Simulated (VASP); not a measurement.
# MgNiH (P2/m) in VASP: notebook, part 2 of 2

VASP 6.6.1.

## Step 3: Single point, PBEsol (shear of c along a, cell held: +2.0 %)

INCAR reads:

```
  ALGO = Normal
  EDIFF = 1E-6
  ENCUT = 520
  GGA = PS
  ISIF = 2
  ISMEAR = 0
  LASPH = True
  LCHARG = False
  LREAL = False
  LWAVE = False
  NBANDS = 14
  NELM = 60
  PREC = Accurate
  SIGMA = 0.1
```

KPOINTS reads:

```
k-points
0
Gamma
  14 14 14
```

POSCAR reads:

```
MgNiH
1.0
    3.0667272411      0.0000000000      0.0000000000
    0.0000000000      3.0667272411      0.0000000000
    0.0642809557      0.0000000000      3.2140477833
Mg Ni H
1 1 1
Direct
    0.0000000000      0.0000000000      0.0000000000
    0.5000000000      0.5000000000      0.5000000000
    0.5000000000      0.5000000000      0.0000000000
```

Potentials or basis: VASP PAW PBE potentials, release 64 (Mg, Ni, H).

Command:

```bash
cat potpaw_PBE.64/Mg/POTCAR potpaw_PBE.64/Ni/POTCAR potpaw_PBE.64/H/POTCAR > POTCAR
mpirun -np 1 vasp_std > vasp.out
```

OUTCAR:

```text
EDIFF = 1E-6
   ENCUT = 520
   GGA = PS
   ISIF = 2
   ISMEAR = 0
   LASPH = True
   LREAL = False
   NELM = 60
   PREC = Accurate

 ion  position               nearest neighbor table
   1  0.000  0.000  0.000-   3 2.17   3 2.17   3 2.17   3 2.17   2 2.68   2 2.68   2 2.68   2 2.68
                             2 2.72   2 2.72   2 2.72   2 2.72
   2  0.500  0.500  0.500-   3 1.61   3 1.61   1 2.68   1 2.68   1 2.68   1 2.68   1 2.72   1 2.72
                             1 2.72   1 2.72
   3  0.500  0.500  0.000-   2 1.61   2 1.61   1 2.17   1 2.17   1 2.17   1 2.17

  LATTYP: Found a simple monoclinic cell.
 ALAT       =     3.0667272411
 B/A-ratio  =     1.0000000000
 C/A-ratio  =     1.0482479451
 COS(beta)  =    -0.0199960012

  Lattice vectors:

 A1 = (   3.0667272411,   0.0000000000,   0.0000000000)
 A2 = (   0.0000000000,  -3.0667272411,   0.0000000000)
 A3 = (  -0.0642809557,   0.0000000000,  -3.2140477833)

Analysis of symmetry for initial positions (statically):
=====================================================================
 Subroutine PRICEL returns:
 Original cell was already a primitive cell.

 Routine SETGRP: Setting up the symmetry group for a
 simple monoclinic supercell.

 Subroutine GETGRP returns: Found  4 space group operations
 (whereof  4 operations were pure point group operations)
 out of a pool of  4 trial point group operations.

The static configuration has the point symmetry C_2h.

Analysis of symmetry for dynamics (positions and initial velocities):
=====================================================================
 Subroutine PRICEL returns:
 Original cell was already a primitive cell.

 Routine SETGRP: Setting up the symmetry group for a
 simple monoclinic supercell.

 Subroutine GETGRP returns: Found  4 space group operations
 (whereof  4 operations were pure point group operations)
 out of a pool of  4 trial point group operations.

[... 130 lines left out ...]
   IVDW    =     0    specifies the selected vdW correction
   LEPSILON=     F    determine dielectric tensor
   LRPA    =     F    only Hartree local field effects (RPA)
 non-spin polarized calculation
 Gauss-broadening in eV      SIGMA  =   0.10
  energy-cutoff  :      520.00
  volume of cell :       30.23
 maximum number of plane-waves:       836
   NGX = 11   NGY = 11   NGZ = 11

 number of electron      13.0000008 magnetization

 Free energy of the ion-electron system (eV)
  ---------------------------------------------------
  ext. energy  EPLUGINS =         0.00000000
  ---------------------------------------------------
  free energy    TOTEN  =       -11.80170041 eV

  energy without entropy =      -11.79793098  energy(sigma->0) =      -11.79981569

 E-fermi :   5.7427     XC(G=0): -11.1042

 val. band max:        5.7384761981   @ k =  -0.3571   0.3571   0.4286
 cond. band min:       5.7458960358   @ k =  -0.0714   0.1429   0.2857
 fundamental gap:      0.0074198378
 Fermi energy:         5.7426580014

 k-point     1 :       0.0000    0.0000    0.0000
  band No.  band energies     occupation
      1      -4.5657      2.00000
      2       1.7326      2.00000
      3       3.4968      2.00000
      4       4.2983      2.00000
      5       4.2992      2.00000
      6       4.7111      2.00000
      7      10.7684      0.00000
      8      11.1241      0.00000
      9      12.1432      0.00000
     10      12.1505      0.00000
     11      14.0635      0.00000
     12      17.2084      0.00000
     13      23.2387      0.00000
     14      25.5324      0.00000
[... 377 lines left out ...]
      1      -2.5262      2.00000
      2       1.9470      2.00000
      3       3.1979      2.00000
      4       3.8311      2.00000
      5       4.2629      2.00000
      6       4.3020      2.00000
      7       5.2684      2.00000
      8      11.2718      0.00000
      9      13.4728      0.00000
     10      14.0450      0.00000
     11      16.3199      0.00000
     12      17.2658      0.00000
     13      17.2706      0.00000
     14      20.8009      0.00000

 [... further k-points ...]

------------------------ aborting loop because EDIFF is reached ----------------------------------------

  FORCE on cell =-STRESS in cart. coord.  units (eV):
  Direction    XX          YY          ZZ          XY          YZ          ZX
  --------------------------------------------------------------------------------------
  -------------------------------------------------------------------------------------
  Total       -0.0134171     -0.0070457      0.0225670      0.0000000      0.0000000     -0.2653168
  in kB       -0.7111565     -0.3734480      1.1961392      0.0000000      0.0000000    -14.0628292
  external PRESSURE =       0.0371782 kB  Pullay stress =       0.0000000 kB

 VOLUME and BASIS-vectors are now :
 -----------------------------------------------------------------------------
  energy-cutoff  :      520.00
  volume of cell :       30.23
      direct lattice vectors                 reciprocal lattice vectors
     3.066727241  0.000000000  0.000000000     0.326080516  0.000000000 -0.006521610
     0.000000000  3.066727241  0.000000000     0.000000000  0.326080516  0.000000000
     0.064280956  0.000000000  3.214047783     0.000000000  0.000000000  0.311134142

 POSITION                                       TOTAL-FORCE (eV/Angst)
 -----------------------------------------------------------------------------------
      0.00000      0.00000      0.00000        -0.000000      0.000000      0.000000
      1.56550      1.53336      1.60702         0.000000      0.000000      0.000000
      1.53336      1.53336      0.00000        -0.000000      0.000000      0.000000
 -----------------------------------------------------------------------------------
    total drift:                                0.000000     -0.000000     -0.000000

  FREE ENERGIE OF THE ION-ELECTRON SYSTEM (eV)
  ---------------------------------------------------
  free  energy   TOTEN  =       -11.8017004126 eV

  energy  without entropy=      -11.7979309769  energy(sigma->0) =      -11.79981569
```

OSZICAR:

```text
N       E                     dE             d eps       ncg     rms          rms(c)
DAV:   1     0.403263793075E+02    0.40326E+02   -0.57396E+03 22816   0.947E+02
DAV:   2    -0.113731230428E+02   -0.51700E+02   -0.46762E+02 23678   0.175E+02
DAV:   3    -0.132081871083E+02   -0.18351E+01   -0.18206E+01 28676   0.378E+01
DAV:   4    -0.132259878163E+02   -0.17801E-01   -0.17797E-01 25340   0.341E+00
DAV:   5    -0.132264082050E+02   -0.42039E-03   -0.42038E-03 28868   0.553E-01    0.116E+01
DAV:   6    -0.154505878415E+02   -0.22242E+01   -0.47184E+01 26588   0.920E+01    0.163E+01
DAV:   7    -0.118787078165E+02    0.35719E+01   -0.13299E+01 27572   0.546E+01    0.170E+00
DAV:   8    -0.118256104008E+02    0.53097E-01   -0.41565E-01 29918   0.712E+00    0.129E+00
DAV:   9    -0.118028177745E+02    0.22793E-01   -0.86186E-02 30126   0.385E+00    0.299E-01
DAV:  10    -0.118017371125E+02    0.10807E-02   -0.55513E-03 27986   0.852E-01    0.769E-02
DAV:  11    -0.118017040381E+02    0.33074E-04   -0.24113E-04 27286   0.140E-01    0.132E-02
DAV:  12    -0.118017013791E+02    0.26590E-05   -0.12060E-05 27146   0.309E-02    0.104E-02
DAV:  13    -0.118017004126E+02    0.96645E-06   -0.39466E-06 18506   0.260E-02
   1 F= -.11801700E+02 E0= -.11799816E+02  d E =-.376944E-02
```

stdout:

```text
POSCAR found type information on POSCAR MgNiH
 POSCAR found :  3 types and       3 ions
 scaLAPACK will be used
 -----------------------------------------------------------------------------
|                                                                             |
|                                                                             |
|     You enforced a specific xc type in the INCAR file but a different       |
|     I HOPE YOU KNOW WHAT YOU ARE DOING!                                     |
|                                                                             |
 -----------------------------------------------------------------------------

 LDA part: xc-table for (Slater+PW92), standard interpolation
 POSCAR, INCAR and KPOINTS ok, starting setup
 FFT: planning ... GRIDC
 FFT: planning ... GRID_SOFT
 FFT: planning ... GRID
 WAVECAR not read
 entering main loop
```

Run time: 5.4 min. Hardware: 1 thread of Intel Xeon Platinum 8375C at 2.90GHz (Ice Lake), shared host; peak memory 0.49 GiB.

Results:

* Free energy: -11.8017 eV
* Pressure: 0.0 GPa
* Band gap on the k mesh: zero (an odd number of electrons rules out a gap without spin polarisation)

Stress tensor (GPa, compression positive):
```
-0.07  0.00 -1.41
 0.00 -0.04  0.00
-1.41  0.00  0.12
```

Levels at points of the mesh, in eV from the Fermi level:
| k point | band 3 | band 4 | band 5 | band 6 | band 7 | band 8 | band 9 | band 10 | band 11 | band 12 |
| --- | --- | --- | --- | --- | --- | --- | --- | --- | --- | --- |
| (0.00, 0.00, 0.00) | -2.25 | -1.44 | -1.44 | -1.03 | 5.03 | 5.38 | 6.40 | 6.41 | 8.32 | 11.47 |
| (0.50, 0.00, 0.00) | -2.69 | -1.93 | -1.45 | -1.38 | -0.48 | 7.76 | 8.36 | 8.64 | 8.92 | 11.26 |
| (0.00, 0.50, 0.00) | -2.69 | -1.93 | -1.45 | -1.39 | -0.48 | 7.82 | 8.37 | 8.58 | 8.93 | 11.28 |
| (0.50, 0.50, 0.00) | -1.84 | -1.84 | -1.04 | -1.04 | -0.71 | 0.29 | 4.00 | 11.80 | 13.19 | 13.44 |
| (0.00, 0.00, 0.50) | -2.00 | -1.87 | -1.87 | -1.52 | -0.99 | 7.25 | 8.80 | 9.90 | 9.95 | 11.10 |
| (0.50, 0.00, 0.50) | -2.47 | -1.80 | -1.50 | -1.39 | -0.75 | 0.77 | 3.10 | 9.50 | 13.07 | 14.24 |
| (0.00, 0.50, 0.50) | -2.47 | -1.80 | -1.49 | -1.39 | -0.76 | 0.78 | 3.09 | 9.49 | 13.07 | 14.22 |
| (0.50, 0.50, 0.50) | -3.00 | -2.48 | -1.54 | -0.70 | 2.56 | 2.57 | 4.65 | 4.72 | 5.11 | 5.85 |

Caveat: the cell differs from its parent crystal (shear of c along a, cell held: +2.0 %); the PAW data sets were made with another functional, which shifts forces and pressure a little. Spin polarisation is off, so any magnetic state and its effect on volume and gap are missing.

## Step 4: Single point, PBEsol (shear of c along a, cell held: +3.0 %)

INCAR reads:

```
SYSTEM = MgNiH
  ALGO = Normal
  EDIFF = 1E-6
  ENCUT = 520
  GGA = PS
  ISIF = 2
  ISMEAR = 0
  LASPH = .TRUE.
  LCHARG = .FALSE.
  LREAL = .FALSE.
  LWAVE = .FALSE.
  NBANDS = 14
  NELM = 80
  PREC = Accurate
  SIGMA = 0.1
```

KPOINTS reads:

```
k-points
0
G
  14 14 14
  0 0 0
```

Edit POSCAR of step 3 so:

```diff
@@ -4,3 +4,3 @@
     0.0000000000      3.0667272411      0.0000000000
-    0.0642809557      0.0000000000      3.2140477833
+    0.0964214335      0.0000000000      3.2140477833
 Mg Ni H
```

Command:

```bash
cat potpaw_PBE.64/Mg/POTCAR potpaw_PBE.64/Ni/POTCAR potpaw_PBE.64/H/POTCAR > POTCAR
mpirun -np 1 vasp_std > vasp.out
```

It took 4.6 min on 1 thread of Intel Xeon Platinum 8375C at 2.90GHz (Ice Lake), shared host; peak memory 0.48 GiB.

It converged, with:

```yaml
Free_energy: -11.7984 eV
Pressure: 0.0 GPa
Band_gap_on_the_k_mesh: zero (an odd number of electrons rules out a gap without spin polarisation)
```

Stress tensor (GPa, compression positive):
```
-0.08  0.00 -2.11
 0.00  0.00  0.00
-2.11  0.00  0.15
```

Levels at points of the mesh, in eV from the Fermi level:
```
           k point  band 5  band 6  band 7  band 8  band 9  band 10
(0.00, 0.00, 0.00)   -1.44   -1.03    5.02    5.38    6.40     6.42
(0.50, 0.00, 0.00)   -1.45   -1.38   -0.48    7.70    8.35     8.70
(0.00, 0.50, 0.00)   -1.45   -1.39   -0.48    7.82    8.37     8.58
(0.50, 0.50, 0.00)   -1.04   -1.04   -0.71    0.29    4.00    11.74
(0.00, 0.00, 0.50)   -1.87   -1.52   -0.99    7.24    8.77     9.90
(0.50, 0.00, 0.50)   -1.50   -1.39   -0.75    0.77    3.11     9.50
(0.00, 0.50, 0.50)   -1.49   -1.39   -0.76    0.78    3.09     9.47
(0.50, 0.50, 0.50)   -1.55   -0.70    2.55    2.58    4.58     4.70
```

Caveat: the cell differs from its parent crystal (shear of c along a, cell held: +3.0 %); the PAW data sets were made with another functional, which shifts forces and pressure a little.

## Step 5: Summary

| cell | gap on the mesh (eV) | pressure (GPa) |
| --- | --- | --- |
| a = 3.067, b = 3.067, c = 3.214 Å, angles 90.0, 89.4, 90.0°, 3 atoms | none | 0.0 |
| a = 3.067, b = 3.067, c = 3.215 Å, angles 90.0, 88.9, 90.0°, 3 atoms | none | 0.0 |
| a = 3.067, b = 3.067, c = 3.215 Å, angles 90.0, 88.3, 90.0°, 3 atoms | none | 0.0 |

Alike in all rows: task single point; level PBEsol; potentials or basis VASP PAW PBE potentials, release 64 (Mg, Ni, H); no spin polarisation; k mesh 14 × 14 × 14; cutoff (eV) 520; smearing gaussian 0.1 eV.

Caveats: the PAW data sets were made with another functional, which shifts forces and pressure a little.

Absolute energies hang on the potentials; compare differences alone.

The gap in the log of VASP goes by the Fermi energy; the results here count the filled bands.